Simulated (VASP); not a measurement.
A run of VASP 6.6.1 is set up as follows.

The input INCAR:

```
SYSTEM = BeCo
ALGO = Normal
EDIFF = 1E-6
ENCUT = 520
GGA = PE
ISIF = 2
ISMEAR = -1
ISPIN = 2
LASPH = .TRUE.
LCHARG = .TRUE.
LELF = .TRUE.
LMAXMIX = 4
LORBIT = 11
LREAL = .FALSE.
LVHAR = .TRUE.
LWAVE = .FALSE.
MAGMOM = 0 0 2 2
NBANDS = 23
NELM = 150
PREC = Accurate
SIGMA = 0.05
```

Contents of KPOINTS:

```
k-points
0
G
  11 11 11
  0 0 0
```

File POSCAR:

```
BeCo
1.0
    2.6060000000      2.6060000000      0.0000000000
    2.6060000000      0.0000000000      2.6060000000
    2.6060000000      0.0000000000     -2.6060000000
Be Co
2 2
Direct
    0.0000000000      0.0000000000      0.0000000000
    0.0000000000      0.5000000000      0.5000000000
    0.5000000000      0.2500000000      0.7500000000
    0.5000000000      0.7500000000      0.2500000000
```

Potentials or basis: VASP PAW PBE potentials, release 64 (Be, Co).

Command:

```console
$ cat potpaw_PBE.64/Be/POTCAR potpaw_PBE.64/Co/POTCAR > POTCAR
$ mpirun -np 1 vasp_std > vasp.out
```

(1) What does it give for the site moments?

(2) What does it give for the pressure?

Answers

(1) Be -0.02; Co +0.39 μB.

(2) -3.0 GPa.

The PBE single point behind this (4 atoms in its input) took 86 s of wall time on one MPI rank of AMD EPYC 7R13 (Zen 3). The host was shared with other jobs, which can slow a run.
